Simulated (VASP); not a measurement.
# Gap, carriers and strain in TlCl, part 4 of 7

Aim: the gap of TlCl, the masses at its band edges and their response to strain. The start is a cell from a database of measured crystal structures.

VASP 6.6.1, plane waves and PAW; the level of theory is named at each step.

So far, least gap on mesh and path (eV): step 3 (bands on a dense mesh, LDA) 1.84; step 5 (bands with spin-orbit coupling, LDA, spin-orbit coupling) 1.49.

The database entry behind the starting cell differs from later determinations by our own check (0.1 to 0.3 % short, probably kX units), so it need not match the best structure at ambient conditions.

**8. Bands on the mesh of the strain series**

Level of this step: LDA; plane waves and PAW (Tl_d, Cl) (VASP).

The unstrained gap is taken on the mesh of the strained cells, so that mesh errors cancel.

Contents of INCAR:

```
SYSTEM = TlCl
PREC = Accurate
ENCUT = 400
EDIFF = 1E-06
NELM = 100
ISMEAR = 0
SIGMA = 0.02
LREAL = .FALSE.
ALGO = Normal
GGA = CA
NBANDS = 22
LORBIT = 11
LWAVE = .FALSE.
LCHARG = .FALSE.
KPAR = 4
ISIF = 2
```

Contents of POSCAR:

```
TlCl
1.0
    3.8340000000      0.0000000000      0.0000000000
    0.0000000000      3.8340000000      0.0000000000
    0.0000000000      0.0000000000      3.8340000000
Tl Cl
1 1
Direct
    0.0000000000      0.0000000000      0.0000000000
    0.5000000000      0.5000000000      0.5000000000
```

Contents of KPOINTS:

```
Automatic mesh
0
Gamma
8 8 8
0 0 0
```

Contents of KPOINTS_OPT:

```
Line mode
16
Line-mode
Reciprocal
  0.00000000   0.00000000   0.00000000 GAMMA
  0.00000000   0.50000000   0.00000000 X

  0.00000000   0.50000000   0.00000000 X
  0.50000000   0.50000000   0.00000000 M

  0.50000000   0.50000000   0.00000000 M
  0.00000000   0.00000000   0.00000000 GAMMA

  0.00000000   0.00000000   0.00000000 GAMMA
  0.50000000   0.50000000   0.50000000 R

  0.50000000   0.50000000   0.50000000 R
  0.00000000   0.50000000   0.00000000 X

  0.50000000   0.50000000   0.00000000 M
  0.50000000   0.50000000   0.50000000 R
```

Potentials, in the order of the species: Tl_d and Cl (LDA family, release 64).

Run with:

```console
> mpirun -np 4 vasp_std
```

Output:

```text
[... set-up lines as in an earlier step ...]
 entering main loop
       N       E                     dE             d eps       ncg     rms          rms(c)
DAV:   1     0.876315796098E+02    0.87632E+02   -0.82395E+03  1596   0.646E+02
DAV:   2    -0.396329921660E+01   -0.91595E+02   -0.87549E+02  1844   0.180E+02
DAV:   3    -0.728759025405E+01   -0.33243E+01   -0.33098E+01  1906   0.296E+01
DAV:   4    -0.731140168551E+01   -0.23811E-01   -0.23809E-01  1726   0.296E+00
DAV:   5    -0.731171706032E+01   -0.31537E-03   -0.31537E-03  1904   0.333E-01    0.314E+00
DAV:   6    -0.697772695759E+01    0.33399E+00   -0.45566E-01  1702   0.319E+00    0.202E+00
DAV:   7    -0.695028907545E+01    0.27438E-01   -0.78639E-02  1850   0.112E+00    0.124E+00
DAV:   8    -0.694426353841E+01    0.60255E-02   -0.18995E-02  1612   0.663E-01    0.362E-01
DAV:   9    -0.694366533348E+01    0.59820E-03   -0.10341E-03  1870   0.135E-01    0.211E-01
DAV:  10    -0.694357394077E+01    0.91393E-04   -0.40246E-04  1714   0.743E-02    0.218E-02
DAV:  11    -0.694357080872E+01    0.31321E-05   -0.30599E-05  1888   0.222E-02    0.252E-02
DAV:  12    -0.694357062401E+01    0.18471E-06   -0.23359E-06  1624   0.667E-03
   1 F= -.69435706E+01 E0= -.69435706E+01  d E =-.683541E-21
 Start KPOINTS_OPT (optional k-point list driver)
k-point batch [1-35\96]
       N       E                     dE             ncg
DAV:   1     0.165379964983E+03   -0.13373E+05     1604
DAV:   2    -0.314202289796E+04   -0.33074E+04     1868
DAV:   3    -0.326264210361E+04   -0.12062E+03     1848
DAV:   4    -0.326350796967E+04   -0.86587E+00     1806
DAV:   5    -0.326351933987E+04   -0.11370E-01     1986
DAV:   6    -0.326351953776E+04   -0.19789E-03     1788
DAV:   7    -0.326351954217E+04   -0.44081E-05     1982
DAV:   8    -0.326351954229E+04   -0.11500E-06     1308
[...]
k-point batch [71-96\96]
       N       E                     dE             ncg
DAV:   1     0.623199087433E+04   -0.15789E+05     1224
DAV:   2     0.394615670100E+04   -0.22858E+04     1404
DAV:   3     0.387382386498E+04   -0.72333E+02     1396
DAV:   4     0.387333738585E+04   -0.48648E+00     1334
DAV:   5     0.387333104714E+04   -0.63387E-02     1364
DAV:   6     0.387333092934E+04   -0.11780E-03     1292
DAV:   7     0.387333092682E+04   -0.25186E-05     1270
DAV:   8     0.387333092669E+04   -0.13321E-06      956
```

The job ended after 8 s (4 MPI ranks of Intel Xeon 6975P-C (Granite Rapids), shared host; peak memory 0.64 GiB).

OUTCAR, selected parts (step 8):

```text
   k-points           NKPTS =     35   k-points in BZ     NKDIM =     35   number of bands    NBANDS=     22

   NELECT =      20.0000    total number of electrons

 E-fermi :   2.6002

 k-point     1 :       0.0000    0.0000    0.0000
  band No.  band energies     occupation
    ...
      6      -7.2062      2.00000
      7      -2.2083      2.00000
      8       0.9374      2.00000
      9       0.9374      2.00000
     10       0.9374      2.00000
     11      10.0841      0.00000
     12      10.0841      0.00000
     13      10.1155      0.00000
     14      10.1155      0.00000
     15      10.1155      0.00000
    ...

  Total       -1.1298804     -1.1298804     -1.1298804     -0.0000000      0.0000000      0.0000000
  in kB      -32.1208285    -32.1208285    -32.1208285     -0.0000000      0.0000000      0.0000000
  external PRESSURE =     -32.1208285 kB  Pullay stress =       0.0000000 kB

  FREE ENERGIE OF THE ION-ELECTRON SYSTEM (eV)
  ---------------------------------------------------
  free  energy   TOTEN  =        -6.9435706240 eV

  energy  without entropy=       -6.9435706240  energy(sigma->0) =       -6.94357062

[... 9 parts as in an earlier step ...]

[... 8 further parts left out ...]
```

Numbers from this step:

```yaml
scf_cycles: 12
bands: 22
irreducible_k_points: 35
free_energy_toten: -6.944 eV
fermi_energy: 2.600 eV
pressure: -3.212 GPa
least_gap_on_mesh_and_path: 1.842 eV
least_direct_gap_on_mesh_and_path: 1.842 eV
```

Electronic bands along the path, in eV, zero at the valence-band top; v1 is the highest filled band, c1 the lowest empty one:

```tsv
point	v4	v3	v2	v1	c1	c2	c3	c4
Γ	-4.68	-1.54	-1.54	-1.54	7.61	7.61	7.64	7.64
0.47 of the way	-5.10	-1.34	-1.34	-1.12	4.49	7.07	7.07	7.93
X	-5.57	-1.08	-1.08	0.00	1.84	6.38	6.38	8.57
0.53 of the way	-4.91	-2.36	-1.18	-1.06	3.44	5.20	7.18	9.08
M	-3.48	-3.06	-3.06	-1.04	4.72	4.72	8.19	8.29
0.53 of the way	-5.02	-2.26	-1.22	-0.48	4.06	5.52	7.09	9.06
Γ	-4.68	-1.54	-1.54	-1.54	7.61	7.61	7.64	7.64
0.53 of the way	-4.62	-2.03	-2.03	-0.76	4.41	4.41	5.21	10.59
R	-2.25	-2.04	-2.04	-2.04	2.31	2.31	2.31	12.58
0.47 of the way	-4.26	-2.28	-1.66	-1.41	3.55	3.64	5.85	10.32
X	-5.57	-1.08	-1.08	0.00	1.84	6.38	6.38	8.57
jump to M	-3.48	-3.06	-3.06	-1.04	4.72	4.72	8.19	8.29
0.47 of the way	-3.06	-2.67	-2.67	-1.53	3.60	3.60	4.89	9.76
R	-2.25	-2.04	-2.04	-2.04	2.31	2.31	2.31	12.58
```

Of the projections kept (Tl, Cl), the largest for each band there; the rest of the weight can lie on other orbitals:

```tsv
point	v4	v3	v2	v1	c1	c2	c3	c4
Γ	Tl 0.87	Cl 0.96	Cl 0.96	Cl 0.96	Tl 1.00	Tl 1.00	Tl 0.80	Tl 0.79
X	Tl 0.75	Cl 0.98	Cl 0.98	Cl 0.65	Tl 0.79	Tl 1.00	Tl 1.00	-
M	Tl 1.00	Cl 0.89	Cl 0.89	Cl 1.00	Tl 0.54	Tl 0.54	Tl 0.59	Tl 1.00
Γ	Tl 0.87	Cl 0.96	Cl 0.96	Cl 0.96	Tl 1.00	Tl 1.00	Tl 0.79	Tl 0.79
R	Tl 1.00	Cl 0.94	Cl 0.94	Cl 0.94	Tl 1.00	Tl 1.00	Tl 1.00	Cl 0.69
X	Tl 0.75	Cl 0.98	Cl 0.98	Cl 0.65	Tl 0.79	Tl 1.00	Tl 1.00	-
```

The electronic bands as a text plot (rows in eV, shown from -5.6 to 7.6 only):

```
    7.4 |+++        ++    ++++++++++
    6.8 |   +++   ++                                 +++   +
    6.3 | +    +++             ++   ++              +   ++
    5.7 |  +      ++         +++     ++                +    +
    5.2 |           ++    +++ +       +++++        +  +
    4.6 |   +         ++++              ++ +      +  +    +  +
    4.1 |            +    +  +                      +      ++
    3.5 |    +      +      ++             + +    +++++       ++
    3.0 |     +    +                       +++  +++   +       ++
    2.4 |         +                          +++++     ++      ++
    1.9 |      +++                                       +
    1.3 |
    0.8 |
    0.2 |       *                                        *
   -0.3 |     ** **         **        ***             ***
   -0.9 |   ****************  **    **   *           *  ***
   -1.4 |*****   ** *     * *********     **       ******  ***
   -2.0 |          * *       ***     *****************        ***
   -2.5 |           *** ** **                **** **        *****
   -3.1 |             *****                 *    *        ****
   -3.6 |              **                  *      *       *
   -4.2 |             *  *                *        *
   -4.7 |***        **    *** ************          **
   -5.3 |   ********         *                        ****
         Γ      X      M          Γ            R        X|M     R
```

On this path the gap is direct, 1.84 eV, with the valence top at X and the conduction bottom at X.

**9. Strained cell, atoms relaxed, strain hydrostatic -0.5 %**

Strain can move atoms inside the cell where symmetry leaves them free, so a relaxation comes before the gap is read.

Changes to INCAR since step 8:

```diff
@@ -10,3 +10,3 @@
 GGA = CA
-NBANDS = 22
+NBANDS = 16
 LORBIT = 11
@@ -15,2 +15,5 @@
 KPAR = 4
+IBRION = 2
+NSW = 30
 ISIF = 2
+EDIFFG = -0.003
```

Contents of POSCAR:

```
TlCl
1.0
    3.8148300000      0.0000000000      0.0000000000
    0.0000000000      3.8148300000      0.0000000000
    0.0000000000      0.0000000000      3.8148300000
Tl Cl
1 1
Direct
    0.0000000000      0.0000000000      0.0000000000
    0.5000000000      0.5000000000      0.5000000000
```

KPOINTS is that of step 8.

Run with:

```console
> mpirun -np 4 vasp_std
```

Output:

```text
[... set-up lines as in an earlier step ...]
 entering main loop
       N       E                     dE             d eps       ncg     rms          rms(c)
DAV:   1     0.832048679575E+02    0.83205E+02   -0.87551E+03  1192   0.888E+02
DAV:   2    -0.453007625110E+01   -0.87735E+02   -0.85161E+02  1464   0.213E+02
DAV:   3    -0.729740064980E+01   -0.27673E+01   -0.27645E+01  1360   0.349E+01
DAV:   4    -0.731555842638E+01   -0.18158E-01   -0.18157E-01  1472   0.332E+00
DAV:   5    -0.731582356257E+01   -0.26514E-03   -0.26513E-03  1424   0.364E-01    0.323E+00
DAV:   6    -0.699175221607E+01    0.32407E+00   -0.61687E-01  1280   0.436E+00    0.210E+00
DAV:   7    -0.696509514386E+01    0.26657E-01   -0.86138E-02  1320   0.149E+00    0.124E+00
DAV:   8    -0.695936153807E+01    0.57336E-02   -0.16881E-02  1328   0.861E-01    0.266E-01
DAV:   9    -0.695900435097E+01    0.35719E-03   -0.15159E-03  1360   0.210E-01    0.105E-01
DAV:  10    -0.695903726304E+01   -0.32912E-04   -0.16748E-04  1272   0.701E-02    0.424E-02
DAV:  11    -0.695903351121E+01    0.37518E-05   -0.23565E-05  1320   0.287E-02    0.142E-02
DAV:  12    -0.695903376877E+01   -0.25756E-06   -0.12678E-06  1216   0.731E-03
   1 F= -.69590338E+01 E0= -.69590338E+01  d E =-.695903E+01
 curvature:   0.00 expect dE= 0.000E+00 dE for cont linesearch  0.000E+00
 trial: gam= 0.00000 g(F)=  0.000E+00 g(S)=  0.000E+00 ort = 0.000E+00 (trialstep = 0.100E+01)
 search vector abs. value=  0.100E-09
 reached required accuracy - stopping structural energy minimisation
```

It took 3 s on 4 MPI ranks; peak memory 0.54 GiB; 8.8 s of CPU time.

From OUTCAR (step 9):

```text
   ENCUT  =  400.0 eV  29.40 Ry    5.42 a.u.   6.22  6.22  6.22*2*pi/ulx,y,z

   NELECT =      20.0000    total number of electrons

 E-fermi :   2.7557

 k-point     1 :       0.0000    0.0000    0.0000
  band No.  band energies     occupation
    ...
      6      -7.0564      2.00000
      7      -2.0731      2.00000
      8       1.0383      2.00000
      9       1.0383      2.00000
     10       1.0383      2.00000
     11      10.2206      0.00000
     12      10.2206      0.00000
     13      10.3441      0.00000
     14      10.3441      0.00000
     15      10.3441      0.00000
    ...

  Total       -0.9939821     -0.9939821     -0.9939821     -0.0000000      0.0000000     -0.0000000
  in kB      -28.6855756    -28.6855756    -28.6855756     -0.0000000      0.0000000     -0.0000000
  external PRESSURE =     -28.6855756 kB  Pullay stress =       0.0000000 kB

 POSITION                                       TOTAL-FORCE (eV/Angst)
 -----------------------------------------------------------------------------------
      0.00000      0.00000      0.00000         0.000000      0.000000      0.000000
      1.90742      1.90742      1.90742         0.000000      0.000000      0.000000
 -----------------------------------------------------------------------------------
    total drift:                               -0.000000      0.000000      0.000000

  FREE ENERGIE OF THE ION-ELECTRON SYSTEM (eV)
  ---------------------------------------------------
  free  energy   TOTEN  =        -6.9590337688 eV

  energy  without entropy=       -6.9590337688  energy(sigma->0) =       -6.95903377

[... 5 parts as in an earlier step ...]

[... 12 further parts left out ...]
```

CONTCAR:

```
TlCl
   1.00000000000000
     3.8148300000000002    0.0000000000000000    0.0000000000000000
     0.0000000000000000    3.8148300000000002    0.0000000000000000
     0.0000000000000000    0.0000000000000000    3.8148300000000002
  Tl              Cl
     1     1
Direct
     0.0000000000000000    0.0000000000000000    0.0000000000000000
     0.5000000000000000    0.5000000000000000    0.5000000000000000
```

The forces vanish from the start, and no atom moves.

Numbers from this step:

```
bands                          : 16
free energy (TOTEN)            : -6.959 eV
Fermi energy                   : 2.756 eV
pressure                       : -2.869 GPa
gap on the k-mesh              : 1.805 eV
least direct gap on the k-mesh : 1.805 eV
```

**10. Bands of the strained cell, strain hydrostatic -0.5 %**

The gap is read at the strained, relaxed geometry.

Changes to INCAR since step 9:

```diff
@@ -10,3 +10,3 @@
 GGA = CA
-NBANDS = 16
+NBANDS = 22
 LORBIT = 11
@@ -15,5 +15,2 @@
 KPAR = 4
-IBRION = 2
-NSW = 30
 ISIF = 2
-EDIFFG = -0.003
```

POSCAR is that of step 9.

KPOINTS is that of step 9.

KPOINTS_OPT is that of step 8.

Run with:

```console
> mpirun -np 4 vasp_std
```

Output:

```text
[... set-up lines as in an earlier step ...]
 entering main loop
       N       E                     dE             d eps       ncg     rms          rms(c)
DAV:   1     0.890692967221E+02    0.89069E+02   -0.83204E+03  1604   0.648E+02
DAV:   2    -0.401343090545E+01   -0.93083E+02   -0.90032E+02  1860   0.182E+02
DAV:   3    -0.729255357521E+01   -0.32791E+01   -0.32635E+01  1912   0.296E+01
DAV:   4    -0.731550772443E+01   -0.22954E-01   -0.22952E-01  1770   0.295E+00
DAV:   5    -0.731582271291E+01   -0.31499E-03   -0.31499E-03  1886   0.334E-01    0.323E+00
DAV:   6    -0.699166509478E+01    0.32416E+00   -0.44115E-01  1702   0.317E+00    0.207E+00
DAV:   7    -0.696540088713E+01    0.26264E-01   -0.75640E-02  1844   0.112E+00    0.125E+00
DAV:   8    -0.695969591313E+01    0.57050E-02   -0.18067E-02  1642   0.651E-01    0.354E-01
DAV:   9    -0.695911631469E+01    0.57960E-03   -0.99224E-04  1876   0.134E-01    0.202E-01
DAV:  10    -0.695903735126E+01    0.78963E-04   -0.35214E-04  1732   0.709E-02    0.240E-02
DAV:  11    -0.695903375820E+01    0.35931E-05   -0.32164E-05  1848   0.229E-02    0.252E-02
DAV:  12    -0.695903356385E+01    0.19435E-06   -0.27540E-06  1612   0.695E-03
   1 F= -.69590336E+01 E0= -.69590336E+01  d E =-.998761E-20
 Start KPOINTS_OPT (optional k-point list driver)
k-point batch [1-35\96]
       N       E                     dE             ncg
DAV:   1     0.144128271081E+03   -0.13183E+05     1612
DAV:   2    -0.306375224238E+04   -0.32079E+04     1846
DAV:   3    -0.317468199863E+04   -0.11093E+03     1916
DAV:   4    -0.317544057375E+04   -0.75858E+00     1770
DAV:   5    -0.317545032448E+04   -0.97507E-02     1940
DAV:   6    -0.317545049730E+04   -0.17282E-03     1834
DAV:   7    -0.317545050111E+04   -0.38087E-05     1896
DAV:   8    -0.317545050124E+04   -0.13022E-06     1264
[...]
k-point batch [71-96\96]
       N       E                     dE             ncg
DAV:   1     0.639587656684E+04   -0.15434E+05     1248
DAV:   2     0.411394800866E+04   -0.22819E+04     1438
DAV:   3     0.404324622372E+04   -0.70702E+02     1392
DAV:   4     0.404277748896E+04   -0.46873E+00     1298
DAV:   5     0.404277140620E+04   -0.60828E-02     1382
DAV:   6     0.404277129393E+04   -0.11227E-03     1292
DAV:   7     0.404277129154E+04   -0.23943E-05     1258
DAV:   8     0.404277129142E+04   -0.11476E-06      940
```

Elapsed: 8 s, on 4 MPI ranks; peak memory 0.65 GiB.

From OUTCAR (step 10):

```text
   NELECT =      20.0000    total number of electrons

 E-fermi :   2.7690

 k-point     1 :       0.0000    0.0000    0.0000
  band No.  band energies     occupation
    ...
      6      -7.0568      2.00000
      7      -2.0730      2.00000
      8       1.0391      2.00000
      9       1.0391      2.00000
     10       1.0391      2.00000
     11      10.2205      0.00000
     12      10.2205      0.00000
     13      10.3442      0.00000
     14      10.3442      0.00000
     15      10.3442      0.00000
    ...

  Total       -1.0007620     -1.0007620     -1.0007620     -0.0000000      0.0000000      0.0000000
  in kB      -28.8812379    -28.8812379    -28.8812379     -0.0000000      0.0000000      0.0000000
  external PRESSURE =     -28.8812379 kB  Pullay stress =       0.0000000 kB

  FREE ENERGIE OF THE ION-ELECTRON SYSTEM (eV)
  ---------------------------------------------------
  free  energy   TOTEN  =        -6.9590335638 eV

  energy  without entropy=       -6.9590335638  energy(sigma->0) =       -6.95903356

[... 10 parts as in an earlier step ...]

[... 8 further parts left out ...]
```

Numbers from this step:

```yaml
bands: 22
fermi_energy: 2.769 eV
pressure: -2.888 GPa
least_gap_on_mesh_and_path: 1.805 eV
least_direct_gap_on_mesh_and_path: 1.805 eV
```

Electronic bands along the path, in eV, zero at the valence-band top; v1 is the highest filled band, c1 the lowest empty one:

```tsv
point	v4	v3	v2	v1	c1	c2	c3	c4
Γ	-4.72	-1.61	-1.61	-1.61	7.57	7.57	7.70	7.70
0.47 of the way	-5.17	-1.41	-1.41	-1.16	4.50	7.10	7.10	7.89
X	-5.66	-1.14	-1.14	0.00	1.80	6.38	6.38	8.51
0.53 of the way	-5.00	-2.45	-1.21	-1.12	3.43	5.21	7.21	9.06
M	-3.51	-3.17	-3.17	-1.10	4.73	4.73	8.19	8.35
0.47 of the way	-5.06	-2.51	-1.23	-0.54	3.77	5.36	7.14	9.22
Γ	-4.72	-1.61	-1.61	-1.61	7.57	7.57	7.70	7.70
0.53 of the way	-4.69	-2.11	-2.11	-0.78	4.40	4.40	5.23	10.58
R	-2.23	-2.11	-2.11	-2.11	2.25	2.25	2.25	12.66
0.47 of the way	-4.33	-2.37	-1.73	-1.44	3.54	3.60	5.88	10.35
X	-5.66	-1.14	-1.14	0.00	1.80	6.38	6.38	8.51
jump to M	-3.51	-3.17	-3.17	-1.10	4.73	4.73	8.19	8.35
0.47 of the way	-3.08	-2.76	-2.76	-1.60	3.58	3.58	4.89	9.78
R	-2.23	-2.11	-2.11	-2.11	2.25	2.25	2.25	12.66
```

Of the projections kept (Tl, Cl), the largest for each band there; the rest of the weight can lie on other orbitals:

```tsv
point	v4	v3	v2	v1	c1	c2	c3	c4
Γ	Tl 0.86	Cl 0.96	Cl 0.96	Cl 0.96	Tl 1.00	Tl 1.00	Tl 0.79	Tl 0.79
X	Tl 0.75	Cl 0.98	Cl 0.98	Cl 0.64	Tl 0.79	Tl 1.00	Tl 1.00	-
M	Tl 1.00	Cl 0.89	Cl 0.89	Cl 1.00	Tl 0.54	Tl 0.54	Tl 0.59	Tl 1.00
Γ	Tl 0.86	Cl 0.96	Cl 0.96	Cl 0.96	Tl 1.00	Tl 1.00	Tl 0.79	Tl 0.79
R	Tl 1.00	Cl 0.94	Cl 0.94	Cl 0.94	Tl 1.00	Tl 1.00	Tl 1.00	Cl 0.68
X	Tl 0.75	Cl 0.98	Cl 0.98	Cl 0.64	Tl 0.79	Tl 1.00	Tl 1.00	-
```

The electronic bands as a text plot (rows in eV, shown from -5.7 to 7.7 only):

```
    7.4 |+++        ++    ++  ++++++
    6.9 |   +++   ++        ++                       +++   +
    6.3 | +    +++             ++   ++              +   ++
    5.7 |  +      ++         +++     ++                +
    5.2 |           ++    +++ +       +++++        +  +     +
    4.6 |   +         ++++              ++ +      +  +    +  +
    4.1 |            +    +  +                      +      ++
    3.5 |    +      +      ++             + +    + +++       ++
    3.0 |     +    +                       +++  + +   +       ++
    2.4 |         +                          +++++     +       ++
    1.9 |      +++                                      ++
    1.3 |
    0.7 |
    0.2 |       **                                       *
   -0.4 |     **  *         **        ***             ***
   -0.9 |   ** *************  **    **   *           *  ***
   -1.5 |******  ** *     * *********     **       ******  ***
   -2.0 |          * *        ***    ******************       ***
   -2.6 |           *** ** ***               ** ****        ****
   -3.2 |             *****                 *             ****
   -3.7 |              **                  *      **      *
   -4.3 |             *  *                *
   -4.8 |***        **    ****************          **
   -5.4 |   ********                                  ****
         Γ      X      M          Γ            R        X|M     R
```

On this path the gap is direct, 1.80 eV, with the valence top at X and the conduction bottom at X.

[end of part 4 of 7]

[Lines on the potential files, build, host, timing and source positions are cut from VASP's logs without a mark.]

[Logs are printed without paths, hosts, clocks, repeated set-up lines and the standing remarks that a program may print on its own settings, such as how far it seeks lower states.]

[Hosts, paths, dates, database ids (printed as entryN), source tags and the programs' standing remarks are cut or masked in the printed files.]

[In band tables of VASP the shares of atoms and orbitals are scaled to a sum of 1 inside the atoms' spheres.]
